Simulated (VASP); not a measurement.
## CeC: single point with PBEsol

The system is CeC.

```xyz
2
Lattice="0.0000 2.6133 2.6133 2.6133 0.0000 2.6133 2.6133 2.6133 0.0000" Properties=species:S:1:pos:R:3 pbc="T T T"
Ce    0.0000    0.0000    0.0000
C     2.6133    2.6133    2.6133
```

The cell comes from a database or a generator and needn't be the stable form of this composition.

The cell isn't the ideal one: volume scaled by 1.02.

```
Program                : VASP 6.6.1
Task                   : single point
Functional             : PBEsol
Potentials or basis    : VASP PAW PBE potentials, release 64 (Ce, C)
Cutoff                 : 520 eV
k mesh                 : 12 × 12 × 12
Occupations            : fermi-dirac, width 0.03 eV
Spin                   : no spin polarisation
Dipole correction      : no
Further INCAR settings : ALGO = Normal; EDIFF = 1e-06; NBANDS = 15
```

The pressure is -6.6 GPa and the band gap on the k mesh is none (metal or under the smearing width).

Levels at points of the mesh, in eV from the Fermi level:
```tsv
k point	band 4	band 5	band 6	band 7	band 8	band 9	band 10	band 11	band 12	band 13
(0.00, 0.00, 0.00)	-15.97	-9.01	-0.58	-0.58	-0.58	0.27	0.90	0.90	0.90	2.25
(0.50, 0.00, 0.00)	-16.09	-6.65	-3.22	-1.77	-1.77	0.49	0.53	0.53	0.83	0.83
(0.50, 0.50, 0.00)	-16.48	-8.91	-0.56	-0.25	-0.25	0.52	0.58	0.69	0.73	0.73
```

Run time: 62 s on 1 thread of Intel(R) Xeon(R) Platinum 8259CL CPU @ 2.50GHz (Skylake/Cascade Lake), with other jobs on the host, peak memory 0.2 GiB.

Caveat: the PAW data sets were made with another functional, which shifts forces and pressure a little; without U or exact exchange the f levels are misplaced, which can close gaps and shift moments and volumes. Spin-orbit coupling is left out, which matters for the levels of Ce.
